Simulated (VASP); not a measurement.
# Si (P6/mmm) in VASP: single point with PBE

Aim: the single point of Si with PBE.

Program: VASP 6.6.1. These are calculated values, not measurements. Logs are shortened: lines on timing, memory, paths and dates and some standing lists are left out, and cuts for length are marked.

## Step 1: The cell of the first run

It takes space group P6/mmm (No. 191, hexagonal). The conventional cell has a = 2.527 Å, b = 2.527 Å, c = 2.373 Å, α = 90.00°, β = 90.00°, γ = 120.00°. Within 3.1 Å of Si (site symmetry 6/mmm) lie 8 Si at 2.37 to 2.53 Å.

## Step 2: Single point, PBE

Contents of INCAR:

```
SYSTEM = Si
  PREC = Accurate
  ENCUT = 500
  EDIFF = 1E-6
  ISMEAR = -1
  SIGMA = 0.1
  LREAL = .FALSE.
  LASPH = .TRUE.
  NELM = 120
  ALGO = Normal
  ISIF = 2
  LWAVE = .FALSE.
  LCHARG = .FALSE.
  GGA = PE
  NBANDS = 8
  GGA_COMPAT = .FALSE.
```

Contents of KPOINTS:

```
Automatic mesh
0
G
  15 15 14
  0 0 0
```

Contents of POSCAR:

```
Si
1.0
    2.5270000000      0.0000000000      0.0000000000
   -1.2635000000      2.1884460000      0.0000000000
    0.0000000000      0.0000000000      2.3730000000
Si
1
Direct
    0.0000000000      0.0000000000      0.0000000000
```

Potentials or basis: VASP PAW PBE potentials, release 64 (Si).

Started as:

```console
> cat potpaw_PBE.64/Si/POTCAR > POTCAR
> mpirun -np 1 vasp_std > vasp.out
```

OUTCAR:

```text
SYSTEM = Si
   PREC = Accurate
   ENCUT = 500
   EDIFF = 1E-6
   ISMEAR = -1
   LREAL = .FALSE.
   LASPH = .TRUE.
   NELM = 120
   ISIF = 2
   GGA = PE

 ion  position               nearest neighbor table
   1  0.000  0.000  0.000-

  LATTYP: Found a hexagonal cell.
 ALAT       =     2.5270000000
 C/A-ratio  =     0.9390581717

  Lattice vectors:

 A1 = (   2.5270000000,   0.0000000000,   0.0000000000)
 A2 = (  -1.2635000000,   2.1884460000,   0.0000000000)
 A3 = (   0.0000000000,   0.0000000000,   2.3730000000)

Analysis of symmetry for initial positions (statically):
=====================================================================
 Subroutine PRICEL returns:
 Original cell was already a primitive cell.

 Routine SETGRP: Setting up the symmetry group for a
 hexagonal supercell.

 Subroutine GETGRP returns: Found 24 space group operations
 (whereof 24 operations were pure point group operations)
 out of a pool of 24 trial point group operations.

The static configuration has the point symmetry D_6h.

Analysis of symmetry for dynamics (positions and initial velocities):
=====================================================================
 Subroutine PRICEL returns:
 Original cell was already a primitive cell.

 Routine SETGRP: Setting up the symmetry group for a
 hexagonal supercell.

 Subroutine GETGRP returns: Found 24 space group operations
 (whereof 24 operations were pure point group operations)
 out of a pool of 24 trial point group operations.

The dynamic configuration has the point symmetry D_6h.

 Subroutine INISYM returns: Found 24 space group operations
 (whereof 24 operations are pure point group operations),
 and found     1 'primitive' translations

----------------------------------------------------------------------------------------

                                     Primitive cell

  volume of cell :      13.1232

  direct lattice vectors                    reciprocal lattice vectors
     2.527000000  0.000000000  0.000000000     0.395726157  0.228472624  0.000000000
    -1.263500000  2.188446000  0.000000000     0.000000000  0.456945248  0.000000000
     0.000000000  0.000000000  2.373000000     0.000000000  0.000000000  0.421407501

  length of vectors
     2.527000000  2.526999831  2.373000000     0.456945217  0.456945248  0.421407501

  position of ions in fractional coordinates (direct lattice)
     0.000000000  0.000000000  0.000000000

  ion indices of the primitive-cell ions
   primitive index   ion index
                 1           1

----------------------------------------------------------------------------------------

 KPOINTS: Automatic mesh

Automatic generation of k-mesh.
 Grid dimensions read from file:
 generate k-points for:   15   15   14

 Generating k-lattice:

  Cartesian coordinates                     Fractional coordinates (reciprocal lattice)
     0.026381744  0.015231508  0.000000000     0.066666667  0.000000000  0.000000000
     0.000000000  0.030463017  0.000000000     0.000000000  0.066666667  0.000000000
     0.000000000  0.000000000  0.030100536     0.000000000  0.000000000  0.071428571

  Length of vectors
     0.030463014  0.030463017  0.030100536

  Shift w.r.t. Gamma in fractional coordinates (k-lattice)
     0.000000000  0.000000000  0.000000000

 Subroutine IBZKPT returns following result:
 ===========================================

 Found    216 irreducible k-points:

 Following reciprocal coordinates:
            Coordinates               Weight
  0.000000  0.000000  0.000000      1.000000
  0.066667  0.000000  0.000000      6.000000
  0.133333  0.000000  0.000000      6.000000
  0.200000  0.000000  0.000000      6.000000
  0.266667  0.000000  0.000000      6.000000
  0.333333  0.000000  0.000000      6.000000
[... 16 lines left out ...]
  0.333333  0.200000  0.000000     12.000000
  0.400000  0.200000  0.000000      6.000000
 [... further k-points ...]
   k-points           NKPTS =    216   k-points in BZ     NKDIM =    216   number of bands    NBANDS=      8
   number of dos      NEDOS =    301   number of ions     NIONS =      1
   total plane-waves  NPLWV =   5832
   dimension x,y,z NGX =    18 NGY =   18 NGZ =   18
   dimension x,y,z NGXF=    36 NGYF=   36 NGZF=   36
   ions per type =               1
   NGX,Y,Z   is equivalent  to a cutoff of  11.84, 11.84, 12.61 a.u.
   NGXF,Y,Z  is equivalent  to a cutoff of  23.68, 23.68, 25.22 a.u.
 SYSTEM =  Si
   PREC   = accura    normal or accurate (medium, high low for compatibility)
   ISTART =      0    job   : 0-new  1-cont  2-samecut
   ICHARG =      2    charge: 1-file 2-atom 10-const
   ISPIN  =      1    spin polarized calculation?
   LNONCOLLINEAR =      F non collinear calculations
   LSORBIT =      F    spin-orbit coupling
   LASPH  =      T    aspherical Exc in radial PAW
   ENCUT  =  500.0 eV  36.75 Ry    6.06 a.u.   4.61  4.61  4.33*2*pi/ulx,y,z
   NELM   =    120;   NELMIN=  2; NELMDL= -5     # of ELM steps
   EDIFF  = 0.1E-05   stopping-criterion for ELM
   LREAL  =      F    real-space projection
   EDIFFG = 0.1E-04   stopping-criterion for IOM
   NSW    =      0    number of steps for IOM
   IBRION =     -1    ionic relax: 0-MD 1-quasi-New 2-CG
   NFREE  =      0    steps in history (QN), initial steepest desc. (CG)
   ISIF   =      2    stress and relaxation
   ISYM   =      2    0-nonsym 1-usesym 2-fastsym
   POTIM  = 0.5000    time-step for ionic-motion
   TEBEG  =    0.0;   TEEND  =   0.0 temperature during run
   PSTRESS=    0.0 pullay stress
   NELECT =       4.0000    total number of electrons
   NUPDOWN=      -1.0000    fix difference up-down
   EMIN   =  10.00;   EMAX   =-10.00  energy-range for DOS
   EFERMI =   0.00;   METHOD = LEGACY
   ISMEAR =    -1;   SIGMA  =   0.10  broadening in eV -4-tet -1-fermi 0-gaus
   EFERMI_NEDOS =   21; number of points for ismear=-14 and -15
   IALGO  =     38    algorithm
   IMIX   =      4    mixing-type and parameters
     AMIX     =   0.40;   BMIX     =  1.00
     AMIX_MAG =   1.60;   BMIX_MAG =  1.00
  volume/ion in A,a.u.               =      13.12        88.56
  Fermi-wavevector in a.u.,A,eV,Ry     =   1.101747  2.082000 16.515385  1.213847
  Thomas-Fermi vector in A             =   2.238179
   LORBIT       =      0    0 simple, 1 ext, 2 COOP (PROOUT), +10 PAW based schemes
   GGA     = PE    functional components
   LHFCALC =     F    Hartree Fock is set to
   AEXX    =    0.0000 exact exchange contribution
   IVDW    =     0    specifies the selected vdW correction
   LEPSILON=     F    determine dielectric tensor
   LRPA    =     F    only Hartree local field effects (RPA)
 non-spin polarized calculation
  energy-cutoff  :      500.00
  volume of cell :       13.12
 maximum number of plane-waves:       344
   NGX =  9   NGY =  9   NGZ =  9

 number of electron       3.9999999 magnetization

 Free energy of the ion-electron system (eV)
  ---------------------------------------------------
  ext. energy  EPLUGINS =         0.00000000
  ---------------------------------------------------
  free energy    TOTEN  =        -5.01358642 eV

  energy without entropy =       -5.00282877  energy(sigma->0) =       -5.00820760

 E-fermi :  11.1942     XC(G=0): -11.5260

 val. band max:       11.1857561060   @ k =   0.0000   0.0000   0.2143
 cond. band min:      11.2895859035   @ k =   0.0667   0.0000   0.2143
 fundamental gap:      0.1038297975
 Fermi energy:        11.1942262710

 k-point     1 :       0.0000    0.0000    0.0000
  band No.  band energies     occupation
      1      -3.9704      2.00000
      2      18.8001      0.00000
      3      20.1024      0.00000
      4      22.8012      0.00000
      5      22.8012      0.00000
      6      23.9104      0.00000
      7      23.9104      0.00000
      8      29.5248      0.00000

 k-point     2 :       0.0667    0.0000    0.0000
  band No.  band energies     occupation
      1      -3.8358      2.00000
      2      18.4120      0.00000
      3      20.2145      0.00000
      4      21.3964      0.00000
      5      21.6575      0.00000
      6      24.3089      0.00000
      7      25.2846      0.00000
      8      30.9495      0.00000

 k-point     3 :       0.1333    0.0000    0.0000
  band No.  band energies     occupation
      1      -3.4327      2.00000
      2      16.7829      0.00000
      3      20.0297      0.00000
      4      20.3205      0.00000
      5      20.5505      0.00000
      6      24.4983      0.00000
      7      27.3102      0.00000
      8      33.4256      0.00000

 k-point     4 :       0.2000    0.0000    0.0000
  band No.  band energies     occupation
      1      -2.7629      2.00000
      2      14.2328      0.00000
      3      19.1872      0.00000
      4      19.3416      0.00000
      5      21.1097      0.00000
      6      24.8300      0.00000
      7      29.5800      0.00000
      8      34.8949      0.00000

 k-point     5 :       0.2667    0.0000    0.0000
  band No.  band energies     occupation
      1      -1.8295      2.00000
      2      11.5576      0.05145
      3      18.2777      0.00000
      4      18.7999      0.00000
      5      21.8903      0.00000
      6      25.5038      0.00000
      7      32.0497      0.00000
      8      33.2807      0.00000
[... 177 lines left out ...]
 k-point    22 :       0.2667    0.2000    0.0000
  band No.  band energies     occupation
      1       0.9411      2.00000
      2       8.6166      2.00000
      3      10.5270      1.99747
      4      24.1920      0.00000
      5      24.5991      0.00000
      6      28.3950      0.00000
      7      30.6351      0.00000
      8      32.1313      0.00000

 k-point    23 :       0.3333    0.2000    0.0000
  band No.  band energies     occupation
      1       2.5017      2.00000
      2       6.3688      2.00000
      3      10.1462      1.99994
      4      24.9756      0.00000
      5      25.4269      0.00000
      6      29.0187      0.00000
      7      29.5591      0.00000
      8      32.6350      0.00000

 k-point    24 :       0.4000    0.2000    0.0000
  band No.  band energies     occupation
      1       4.1290      2.00000
      2       4.5091      2.00000
      3      10.0212      1.99998
      4      25.0689      0.00000
      5      26.3240      0.00000
      6      27.9717      0.00000
      7      30.5294      0.00000
      8      32.0434      0.00000

 [... further k-points ...]
[... 5 lines left out ...]
  --------------------------------------------------------------------------------------
  -------------------------------------------------------------------------------------
  Total        1.7403268      1.7403265      1.6069450      0.0000000      0.0000000      0.0000000
  in kB      212.4724254    212.4723875    196.1881503      0.0000000      0.0000000      0.0000000
  external PRESSURE =     207.0443211 kB  Pullay stress =       0.0000000 kB

 VOLUME and BASIS-vectors are now :
 -----------------------------------------------------------------------------
  energy-cutoff  :      500.00
  volume of cell :       13.12
      direct lattice vectors                 reciprocal lattice vectors
     2.527000000  0.000000000  0.000000000     0.395726157  0.228472624  0.000000000
    -1.263500000  2.188446000  0.000000000     0.000000000  0.456945248  0.000000000
     0.000000000  0.000000000  2.373000000     0.000000000  0.000000000  0.421407501

 POSITION                                       TOTAL-FORCE (eV/Angst)
 -----------------------------------------------------------------------------------
      0.00000      0.00000      0.00000        -0.000000      0.000000      0.000000
 -----------------------------------------------------------------------------------
    total drift:                               -0.000000     -0.000000      0.000000

  FREE ENERGIE OF THE ION-ELECTRON SYSTEM (eV)
  ---------------------------------------------------
  free  energy   TOTEN  =        -5.0135864223 eV

  energy  without entropy=       -5.0028287743  energy(sigma->0) =       -5.00820760
```

It took 22 s on 1 thread of Intel Xeon 8259CL, shared host; peak memory 0.12 GiB.

What came out:

```yaml
Free_energy: -5.0136 eV
Pressure: 20.7 GPa
Band_gap_on_the_k_mesh: zero (band 2 reaches 18.80 eV, above the bottom of band 3 at 6.04 eV)
```

Levels at points of the mesh, in eV from the Fermi level:
| k point | band 1 | band 2 | band 3 | band 4 | band 5 |
| --- | --- | --- | --- | --- | --- |
| (0.00, 0.00, 0.00) | -15.16 | 7.61 | 8.91 | 11.61 | 11.61 |
| (0.00, 0.00, 0.50) | -9.65 | -8.00 | 15.76 | 15.76 | 15.90 |
